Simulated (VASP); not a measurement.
# CdPt (P4/mmm) in VASP: a series of runs

Runs on CdPt. Level: PBEsol. Tasks: single point, relaxation of cell and atoms.

Program: VASP 6.6.1. These are calculated values, not measurements. Logs are shortened: lines on timing, memory, paths and dates and some standing lists are left out, and cuts for length are marked.

**1. The cell of the first run**

It takes space group P4/mmm (No. 123, tetragonal). The conventional cell has a = 2.953 Å, b = 2.953 Å, c = 3.864 Å, α = 90.00°, β = 90.00°, γ = 90.00°. Cd (site symmetry 4/mmm) has 8 Pt at 2.84 Å and 4 Cd at 2.95 Å within 3.7 Å. Within 3.7 Å of Pt (site symmetry 4/mmm) lie 8 Cd at 2.84 Å and 4 Pt at 2.95 Å.

**2. Single point, PBEsol**

File INCAR:

```
SYSTEM = CdPt
ALGO = Normal
EDIFF = 1E-6
ENCUT = 520
GGA = PS
ISIF = 2
ISMEAR = -1
LASPH = .True.
LCHARG = .False.
LREAL = .False.
LWAVE = .False.
NBANDS = 18
NELM = 80
PREC = Accurate
SIGMA = 0.15
```

File KPOINTS:

```
k-points
0
Gamma
  10 10 8
  0 0 0
```

File POSCAR:

```
CdPt
1.0
    2.9527075816      0.0000000000      0.0000000000
    0.0000000000      2.9527075816      0.0000000000
    0.0000000000      0.0000000000      3.8635925106
Cd Pt
1 1
Direct
    0.0000000000      0.0000000000      0.0000000000
    0.5000000000      0.5000000000      0.5000000000
```

Potentials or basis: VASP PAW PBE potentials, release 64 (Cd, Pt).

The run is started by

```bash
> cat potpaw_PBE.64/Cd/POTCAR potpaw_PBE.64/Pt/POTCAR > POTCAR
> mpirun -np 1 vasp_std > vasp.out
```

OUTCAR:

```text
SYSTEM = CdPt
   EDIFF = 1E-6
   ENCUT = 520
   GGA = PS
   ISIF = 2
   ISMEAR = -1
   LASPH = .True.
   LREAL = .False.
   NELM = 80
   PREC = Accurate

 ion  position               nearest neighbor table
   1  0.000  0.000  0.000-   2 2.84   2 2.84   2 2.84   2 2.84   2 2.84   2 2.84   2 2.84   2 2.84

   2  0.500  0.500  0.500-   1 2.84   1 2.84   1 2.84   1 2.84   1 2.84   1 2.84   1 2.84   1 2.84

  LATTYP: Found a simple tetragonal cell.
 ALAT       =     2.9527075816
 C/A-ratio  =     1.3084914113

  Lattice vectors:

 A1 = (   2.9527075816,   0.0000000000,   0.0000000000)
 A2 = (   0.0000000000,   2.9527075816,   0.0000000000)
 A3 = (   0.0000000000,   0.0000000000,   3.8635925106)

Analysis of symmetry for initial positions (statically):
=====================================================================
 Subroutine PRICEL returns:
 Original cell was already a primitive cell.

 Routine SETGRP: Setting up the symmetry group for a
 simple tetragonal supercell.

 Subroutine GETGRP returns: Found 16 space group operations
 (whereof 16 operations were pure point group operations)
 out of a pool of 16 trial point group operations.

The static configuration has the point symmetry D_4h.

Analysis of symmetry for dynamics (positions and initial velocities):
=====================================================================
 Subroutine PRICEL returns:
 Original cell was already a primitive cell.

 Routine SETGRP: Setting up the symmetry group for a
 simple tetragonal supercell.

 Subroutine GETGRP returns: Found 16 space group operations
 (whereof 16 operations were pure point group operations)
 out of a pool of 16 trial point group operations.

The dynamic configuration has the point symmetry D_4h.

 Subroutine INISYM returns: Found 16 space group operations
 (whereof 16 operations are pure point group operations),
 and found     1 'primitive' translations

----------------------------------------------------------------------------------------

                                     Primitive cell

  volume of cell :      33.6847

  direct lattice vectors                    reciprocal lattice vectors
     2.952707582  0.000000000  0.000000000     0.338672209  0.000000000  0.000000000
     0.000000000  2.952707582  0.000000000     0.000000000  0.338672209  0.000000000
     0.000000000  0.000000000  3.863592511     0.000000000  0.000000000  0.258826467

  length of vectors
     2.952707582  2.952707582  3.863592511     0.338672209  0.338672209  0.258826467

  position of ions in fractional coordinates (direct lattice)
     0.000000000  0.000000000  0.000000000
     0.500000000  0.500000000  0.500000000

  ion indices of the primitive-cell ions
   primitive index   ion index
                 1           1
                 2           2

----------------------------------------------------------------------------------------

 KPOINTS: k-points

Automatic generation of k-mesh.
 Grid dimensions read from file:
 generate k-points for:   10   10    8

 Generating k-lattice:

  Cartesian coordinates                     Fractional coordinates (reciprocal lattice)
     0.033867221  0.000000000  0.000000000     0.100000000  0.000000000  0.000000000
     0.000000000  0.033867221  0.000000000     0.000000000  0.100000000  0.000000000
     0.000000000  0.000000000  0.032353308     0.000000000  0.000000000  0.125000000

  Length of vectors
     0.033867221  0.033867221  0.032353308

  Shift w.r.t. Gamma in fractional coordinates (k-lattice)
     0.000000000  0.000000000  0.000000000

 Subroutine IBZKPT returns following result:
 ===========================================

 Found    105 irreducible k-points:

 Following reciprocal coordinates:
            Coordinates               Weight
  0.000000  0.000000  0.000000      1.000000
  0.100000  0.000000  0.000000      4.000000
  0.200000  0.000000  0.000000      4.000000
  0.300000  0.000000  0.000000      4.000000
  0.400000  0.000000  0.000000      4.000000
  0.500000  0.000000  0.000000      2.000000
[... 16 lines left out ...]
  0.100000  0.000000  0.125000      8.000000
  0.200000  0.000000  0.125000      8.000000
 [... further k-points ...]
   k-points           NKPTS =    105   k-points in BZ     NKDIM =    105   number of bands    NBANDS=     18
   number of dos      NEDOS =    301   number of ions     NIONS =      2
   total plane-waves  NPLWV =  17280
   dimension x,y,z NGX =    24 NGY =   24 NGZ =   30
   dimension x,y,z NGXF=    48 NGYF=   48 NGZF=   60
   ions per type =               1   1
   NGX,Y,Z   is equivalent  to a cutoff of  13.51, 13.51, 12.91 a.u.
   NGXF,Y,Z  is equivalent  to a cutoff of  27.03, 27.03, 25.82 a.u.
 SYSTEM =  CdPt
   PREC   = accura    normal or accurate (medium, high low for compatibility)
   ISTART =      0    job   : 0-new  1-cont  2-samecut
   ICHARG =      2    charge: 1-file 2-atom 10-const
   ISPIN  =      1    spin polarized calculation?
   LNONCOLLINEAR =      F non collinear calculations
   LSORBIT =      F    spin-orbit coupling
   LASPH  =      T    aspherical Exc in radial PAW
   ENCUT  =  520.0 eV  38.22 Ry    6.18 a.u.   5.49  5.49  7.18*2*pi/ulx,y,z
   NELM   =     80;   NELMIN=  2; NELMDL= -5     # of ELM steps
   EDIFF  = 0.1E-05   stopping-criterion for ELM
   LREAL  =      F    real-space projection
   EDIFFG = 0.1E-04   stopping-criterion for IOM
   NSW    =      0    number of steps for IOM
   IBRION =     -1    ionic relax: 0-MD 1-quasi-New 2-CG
   NFREE  =      0    steps in history (QN), initial steepest desc. (CG)
   ISIF   =      2    stress and relaxation
   ISYM   =      2    0-nonsym 1-usesym 2-fastsym
   POTIM  = 0.5000    time-step for ionic-motion
   TEBEG  =    0.0;   TEEND  =   0.0 temperature during run
   PSTRESS=    0.0 pullay stress
   NELECT =      22.0000    total number of electrons
   NUPDOWN=      -1.0000    fix difference up-down
   EMIN   =  10.00;   EMAX   =-10.00  energy-range for DOS
   EFERMI =   0.00;   METHOD = LEGACY
   ISMEAR =    -1;   SIGMA  =   0.15  broadening in eV -4-tet -1-fermi 0-gaus
   EFERMI_NEDOS =   21; number of points for ismear=-14 and -15
   IALGO  =     38    algorithm
   IMIX   =      4    mixing-type and parameters
     AMIX     =   0.40;   BMIX     =  1.00
     AMIX_MAG =   1.60;   BMIX_MAG =  1.00
  volume/ion in A,a.u.               =      16.84       113.66
  Fermi-wavevector in a.u.,A,eV,Ry     =   1.420381  2.684132 27.449529  2.017483
  Thomas-Fermi vector in A             =   2.541303
   LORBIT       =      0    0 simple, 1 ext, 2 COOP (PROOUT), +10 PAW based schemes
   GGA     = PS    functional components
   LHFCALC =     F    Hartree Fock is set to
   AEXX    =    0.0000 exact exchange contribution
   IVDW    =     0    specifies the selected vdW correction
   LEPSILON=     F    determine dielectric tensor
   LRPA    =     F    only Hartree local field effects (RPA)
 non-spin polarized calculation
  energy-cutoff  :      520.00
  volume of cell :       33.68
 maximum number of plane-waves:       930
 NGX is ok and might be reduce to    24
   NGX = 11   NGY = 11   NGZ = 15

 number of electron      21.9999999 magnetization

 Free energy of the ion-electron system (eV)
  ---------------------------------------------------
  ext. energy  EPLUGINS =         0.00000000
  ---------------------------------------------------
  free energy    TOTEN  =        -8.80405823 eV

  energy without entropy =       -8.76293073  energy(sigma->0) =       -8.78349448

 E-fermi :   6.4908     XC(G=0): -12.7641

 val. band max:        6.4710398651   @ k =   0.3000   0.2000   0.5000
 cond. band min:       6.5039817932   @ k =   0.5000   0.2000   0.2500
 fundamental gap:      0.0329419281
 Fermi energy:         6.4908379134

 k-point     1 :       0.0000    0.0000    0.0000
  band No.  band energies     occupation
      1      -3.1138      2.00000
      2      -2.9327      2.00000
      3      -2.6632      2.00000
      4      -1.7364      2.00000
      5      -1.7364      2.00000
      6      -1.4015      2.00000
[... 10 lines left out ...]
     17      22.1645      0.00000
     18      22.5765      0.00000

 k-point     2 :       0.1000    0.0000    0.0000
  band No.  band energies     occupation
      1      -2.9347      2.00000
      2      -2.8323      2.00000
      3      -2.5923      2.00000
      4      -1.7898      2.00000
      5      -1.7170      2.00000
      6      -1.4454      2.00000
[... 10 lines left out ...]
     17      22.0538      0.00000
     18      23.7808      0.00000

 k-point     3 :       0.2000    0.0000    0.0000
  band No.  band energies     occupation
      1      -2.7761      2.00000
      2      -2.3831      2.00000
      3      -2.2152      2.00000
      4      -1.9264      2.00000
      5      -1.6658      2.00000
      6      -1.5584      2.00000
[... 10 lines left out ...]
     17      21.9896      0.00000
     18      23.4927      0.00000

 k-point     4 :       0.3000    0.0000    0.0000
  band No.  band energies     occupation
      1      -2.6457      2.00000
      2      -2.0955      2.00000
      3      -2.0893      2.00000
      4      -1.6943      2.00000
      5      -1.6010      2.00000
      6      -1.2070      2.00000
[... 375 lines left out ...]
      4      -1.7224      2.00000
      5      -1.7224      2.00000
      6      -1.3969      2.00000
[... 10 lines left out ...]
     17      22.0244      0.00000
     18      23.2632      0.00000

 k-point    23 :       0.1000    0.0000    0.1250
  band No.  band energies     occupation
      1      -2.8714      2.00000
      2      -2.7387      2.00000
      3      -2.5095      2.00000
      4      -1.7597      2.00000
      5      -1.7086      2.00000
      6      -1.4415      2.00000
[... 10 lines left out ...]
     17      22.6048      0.00000
     18      23.2696      0.00000

 k-point    24 :       0.2000    0.0000    0.1250
  band No.  band energies     occupation
      1      -2.7623      2.00000
      2      -2.3361      2.00000
      3      -2.2411      2.00000
      4      -1.7142      2.00000
      5      -1.6768      2.00000
      6      -1.5517      2.00000
[... 10 lines left out ...]
     17      22.4529      0.00000
     18      22.7410      0.00000

 [... further k-points ...]
[... 5 lines left out ...]
  --------------------------------------------------------------------------------------
  -------------------------------------------------------------------------------------
  Total       -0.2406152     -0.2406152     -0.1781905      0.0000000      0.0000000      0.0000000
  in kB      -11.4446207    -11.4446207     -8.4754524      0.0000000      0.0000000      0.0000000
  external PRESSURE =     -10.4548980 kB  Pullay stress =       0.0000000 kB

 VOLUME and BASIS-vectors are now :
 -----------------------------------------------------------------------------
  energy-cutoff  :      520.00
  volume of cell :       33.68
      direct lattice vectors                 reciprocal lattice vectors
     2.952707582  0.000000000  0.000000000     0.338672209  0.000000000  0.000000000
     0.000000000  2.952707582  0.000000000     0.000000000  0.338672209  0.000000000
     0.000000000  0.000000000  3.863592511     0.000000000  0.000000000  0.258826467

 POSITION                                       TOTAL-FORCE (eV/Angst)
 -----------------------------------------------------------------------------------
      0.00000      0.00000      0.00000         0.000000      0.000000      0.000000
      1.47635      1.47635      1.93180         0.000000      0.000000      0.000000
 -----------------------------------------------------------------------------------
    total drift:                                0.000000      0.000000     -0.000000

  FREE ENERGIE OF THE ION-ELECTRON SYSTEM (eV)
  ---------------------------------------------------
  free  energy   TOTEN  =        -8.8040582259 eV

  energy  without entropy=       -8.7629307275  energy(sigma->0) =       -8.78349448
```

Run time: 19 s. Hardware: 1 thread of Intel Xeon 6975P-C (Granite Rapids), shared host; peak memory 0.2 GiB.

Results:

- Free energy: -8.8041 eV
- Pressure: -1.0 GPa
- Band gap on the k mesh: zero (bands 11 and 12 overlap by 5.45 eV)

Caveat: the PAW data sets were made with another functional, which shifts forces and pressure a little; spin-orbit coupling is left out, which moves the levels of the heavy elements.

**3. Relaxation of cell and atoms, PBEsol, target pressure -2 GPa, at which the enthalpy is minimised**

This run uses another cell than the first one, of 17.14 Å³/atom.

File INCAR:

```
SYSTEM = CdPt
PREC = Accurate ; ENCUT = 600
EDIFF = 1E-6 ; ISMEAR = -1
SIGMA = 0.15 ; LREAL = .False.
LASPH = .True. ; NELM = 60
ALGO = Normal ; ISIF = 3
LWAVE = .False. ; LCHARG = .False.
GGA = PS ; IBRION = 2
NSW = 80 ; EDIFFG = -0.01
PSTRESS = -20.0
```

File KPOINTS:

```
regular mesh
0
Gamma
  10 10 8
  0 0 0
```

File POSCAR:

```
CdPt
1.0
    2.9854560000      0.0000000000      0.0000000000
    0.0000000000      2.9854560000      0.0000000000
    0.0000000000      0.0000000000      3.8460530000
Cd Pt
1 1
Direct
    0.0000000000      0.0000000000      0.0000000000
    0.5000000000      0.5000000000      0.5000000000
```

Potentials or basis: VASP PAW PBE potentials, release 64 (Cd, Pt).

The run is started by

```bash
> cat potpaw_PBE.64/Cd/POTCAR potpaw_PBE.64/Pt/POTCAR > POTCAR
> mpirun -np 1 vasp_std > vasp.out
```

OUTCAR:

```text
SYSTEM = CdPt
   PREC = Accurate
   ENCUT = 600
   EDIFF = 1E-6
   ISMEAR = -1
   LREAL = .False.
   LASPH = .True.
   NELM = 60
   ISIF = 3
   GGA = PS
   IBRION = 2
   NSW = 80
   EDIFFG = -0.01
   PSTRESS = -20.0

 ion  position               nearest neighbor table
   1  0.000  0.000  0.000-   2 2.86   2 2.86   2 2.86   2 2.86   2 2.86   2 2.86   2 2.86   2 2.86

   2  0.500  0.500  0.500-   1 2.86   1 2.86   1 2.86   1 2.86   1 2.86   1 2.86   1 2.86   1 2.86

  LATTYP: Found a simple tetragonal cell.
 ALAT       =     2.9854560000
 C/A-ratio  =     1.2882631665

  Lattice vectors:

 A1 = (   2.9854560000,   0.0000000000,   0.0000000000)
 A2 = (   0.0000000000,   2.9854560000,   0.0000000000)
 A3 = (   0.0000000000,   0.0000000000,   3.8460530000)

Analysis of symmetry for initial positions (statically):
[... 378 lines left out ...]
 fundamental gap:      0.0439489071
 Fermi energy:         6.4197416335

 k-point     1 :       0.0000    0.0000    0.0000
  band No.  band energies     occupation
      1      -3.1353      2.00000
      2      -2.9823      2.00000
      3      -2.7058      2.00000
      4      -1.7910      2.00000
      5      -1.7910      2.00000
      6      -1.4607      2.00000
      7       2.3801      2.00000
      8       2.9488      2.00000
      9       5.0996      1.99970
     10       5.0996      1.99970
     11       5.6430      1.98879
     12       7.9447      0.00008
     13      13.5563      0.00000
     14      15.2396      0.00000
[... 401 lines left out ...]
      2      -2.3845      2.00000
      3      -2.2768      2.00000
      4      -1.7595      2.00000
      5      -1.7322      2.00000
      6      -1.6107      2.00000
      7       2.5506      2.00000
      8       3.1862      2.00000
      9       3.7265      2.00000
     10       4.9041      1.99992
     11       5.1803      1.99948
     12       8.8748      0.00000
     13      11.5188      0.00000
     14      15.6918      0.00000
     15      17.0283      0.00000

 [... further k-points ...]
[... 5 lines left out ...]
  --------------------------------------------------------------------------------------
  -------------------------------------------------------------------------------------
  Total       -0.4171671     -0.4171671     -0.4194778      0.0000000      0.0000000      0.0000000
  in kB      -19.7322290    -19.7322290    -19.8415293      0.0000000      0.0000000      0.0000000
  external PRESSURE =       0.2313376 kB  Pullay stress =     -20.0000000 kB
[... 21 lines left out ...]
  energy  without entropy=       -8.7608950119  energy(sigma->0) =       -8.78173652

  enthalpy is  TOTEN    =        -9.2254061550 eV   P V=       -0.4228281352

 reached required accuracy - stopping structural energy minimisation
```

It took 60 s on 1 thread of Intel Xeon 6975P-C (Granite Rapids), shared host; peak memory 0.21 GiB.

What came out:

| Quantity | Value |
| --- | --- |
| Free energy | -8.8026 eV |
| Relaxed volume | 16.94 Å³/atom |
| Relaxed cell | a = 2.954 Å, b = 2.954 Å, c = 3.881 Å, α = 90.00°, β = 90.00°, γ = 90.00° |
| Space group after relaxing (to 0.1 Å) | P4/mmm (No. 123) |
| Energy change on relaxing (the run minimises the enthalpy) | -4.5 meV/atom |
| Ionic steps | 6 |
| Pressure after relaxing | -2.0 GPa |
| Band gap on the k mesh | zero (bands 11 and 12 overlap by 5.43 eV) |

Step by step:
```
step  energy change (eV)  largest force (eV/Å)  pressure (GPa)  volume (Å³)
   1              0.0000                0.0000           -3.74        34.28
   2             -0.0104                0.0000            0.58        33.36
   3             -0.0079                0.0000           -1.85        33.85
   4             -0.0085                0.0000           -1.87        33.86
   5             -0.0089                0.0000           -1.98        33.87
   6             -0.0090                0.0000           -1.98        33.87
```

Final structure:
```
CELL_PARAMETERS angstrom
2.95441 0.00000 0.00000
0.00000 2.95441 0.00000
0.00000 0.00000 3.88064
ATOMIC_POSITIONS crystal
Cd 0.00000 0.00000 0.00000
Pt 0.50000 0.50000 0.50000
```

Caveat: the cell is relaxed towards a set pressure, so the run minimises the enthalpy, not the energy; the PAW data sets were made with another functional, which shifts forces and pressure a little; spin-orbit coupling is left out, which moves the levels of the heavy elements.

**4. Relaxation of cell and atoms, PBEsol**

This run uses another cell than the first one, of 17.14 Å³/atom.

File INCAR:

```
SYSTEM = CdPt
ALGO = Normal
EDIFF = 1E-6
EDIFFG = -0.01
ENCUT = 600
GGA = PS
IBRION = 2
ISIF = 3
ISMEAR = -1
LASPH = .True.
LCHARG = .False.
LREAL = .False.
LWAVE = .False.
NELM = 60
NSW = 80
PREC = Accurate
SIGMA = 0.15
```

File KPOINTS:

```
k-points
0
Gamma
  10 10 8
  0 0 0
```

POSCAR is that of step 3.

The run is started by

```bash
> cat potpaw_PBE.64/Cd/POTCAR potpaw_PBE.64/Pt/POTCAR > POTCAR
> mpirun -np 1 vasp_std > vasp.out
```

Wall time 60 s (1 thread of Intel Xeon 6975P-C (Granite Rapids), shared host); peak memory 0.22 GiB.

It converged, with:

| Item | Value |
| --- | --- |
| Free energy | -8.8051 eV |
| Relaxed volume | 16.73 Å³/atom |
| Relaxed cell | a = 2.942 Å, b = 2.942 Å, c = 3.866 Å, α = 90.00°, β = 90.00°, γ = 90.00° |
| Space group after relaxing (to 0.1 Å) | P4/mmm (No. 123) |
| Energy gained by relaxing | 5.8 meV/atom |
| Ionic steps | 6 |
| Pressure after relaxing | 0.0 GPa |
| Band gap on the k mesh | zero (bands 11 and 12 overlap by 5.51 eV) |

The path:
```
step  energy change (eV)  largest force (eV/Å)  pressure (GPa)  volume (Å³)
   1              0.0000                0.0000           -3.74        34.28
   2              0.0114                0.0000            6.41        32.33
   3             -0.0101                0.0000            0.07        33.46
   4             -0.0108                0.0000            0.03        33.46
   5             -0.0115                0.0000            0.00        33.46
   6             -0.0115                0.0000            0.00        33.46
```

Final structure:
```
CELL_PARAMETERS angstrom
2.94197 0.00000 0.00000
0.00000 2.94197 0.00000
0.00000 0.00000 3.86642
ATOMIC_POSITIONS crystal
Cd 0.00000 0.00000 0.00000
Pt 0.50000 0.50000 0.50000
```

Levels at points of the mesh, in eV from the Fermi level:
| k point | band 8 | band 9 | band 10 | band 11 | band 12 | band 13 | band 14 | band 15 |
| --- | --- | --- | --- | --- | --- | --- | --- | --- |
| (0.00, 0.00, 0.00) | -3.52 | -1.33 | -1.33 | -0.78 | 1.50 | 7.24 | 8.87 | 8.87 |
| (0.50, 0.00, 0.00) | -3.78 | -3.23 | -2.23 | -1.54 | 1.06 | 8.71 | 8.91 | 9.94 |
| (0.50, 0.50, 0.00) | -2.16 | -1.93 | 0.12 | 0.12 | 0.18 | 4.98 | 6.09 | 9.31 |
| (0.00, 0.00, 0.50) | -4.37 | -2.35 | -2.04 | -2.04 | -0.86 | 13.82 | 13.82 | 13.84 |
| (0.50, 0.00, 0.50) | -1.75 | -1.75 | -1.31 | -1.29 | -1.03 | 2.77 | 3.87 | 14.12 |
| (0.50, 0.50, 0.50) | -4.33 | -1.59 | 0.19 | 4.03 | 5.26 | 5.26 | 5.64 | 6.16 |

Caveat: the PAW data sets were made with another functional, which shifts forces and pressure a little; spin-orbit coupling is left out, which moves the levels of the heavy elements.

[end of part 1 of 2]
